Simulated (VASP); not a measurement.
Input of a VASP 6.6.1 run:

File INCAR:

```
SYSTEM = HfTaN2
  PREC = Accurate
  ENCUT = 520
  EDIFF = 1E-7
  ISMEAR = -1
  SIGMA = 0.05
  LREAL = .FALSE.
  LASPH = .TRUE.
  NELM = 100
  ALGO = Normal
  ISIF = 2
  LWAVE = .FALSE.
  LCHARG = .TRUE.
  GGA = PS
  LELF = .TRUE.
  LVHAR = .TRUE.
  NBANDS = 24
```

File KPOINTS:

```
Automatic mesh
0
G
  10 10 10
  0 0 0
```

File POSCAR:

```
HfTaN2
1.0
    1.5648766560      0.9034819587      5.0649969424
   -1.5648766560      0.9034819587      5.0649969424
    0.0000000000     -1.8069639172      5.0649969424
Ta Hf N
1 1 2
Direct
    0.5000000000      0.5000000000      0.5000000000
    0.0000000000      0.0000000000      0.0000000000
    0.7497020000      0.7497020000      0.7497020000
    0.2502980000      0.2502980000      0.2502980000
```

Potentials or basis: VASP PAW PBE potentials, release 64 (Ta_pv, Hf_pv, N).

Run with:

```bash
$ cat potpaw_PBE.64/Ta_pv/POTCAR potpaw_PBE.64/Hf_pv/POTCAR potpaw_PBE.64/N/POTCAR > POTCAR
$ mpirun -np 1 vasp_std > vasp.out
```

Problem. What does it give for the pressure?

Solution. 4.0 GPa.

Problem. Estimate the largest force.

Solution. 0.140 eV/Å.

Problem. What does it give for the band gap on the k mesh?

Solution. Zero (an odd number of electrons rules out a gap without spin polarisation).

Stress tensor (GPa, compression positive):
```
3.85 0.00 0.00
0.00 3.85 0.00
0.00 0.00 4.31
```

Caveat: the cell stands under pressure; the PAW data sets were made with another functional, which shifts forces and pressure a little; spin-orbit coupling is left out, which moves the levels of the heavy elements.

Cost: the PBEsol single point behind this (4 atoms in its input) took 7.6 min on one MPI rank of Intel Xeon 8259CL. The host was shared, so the time is rough.
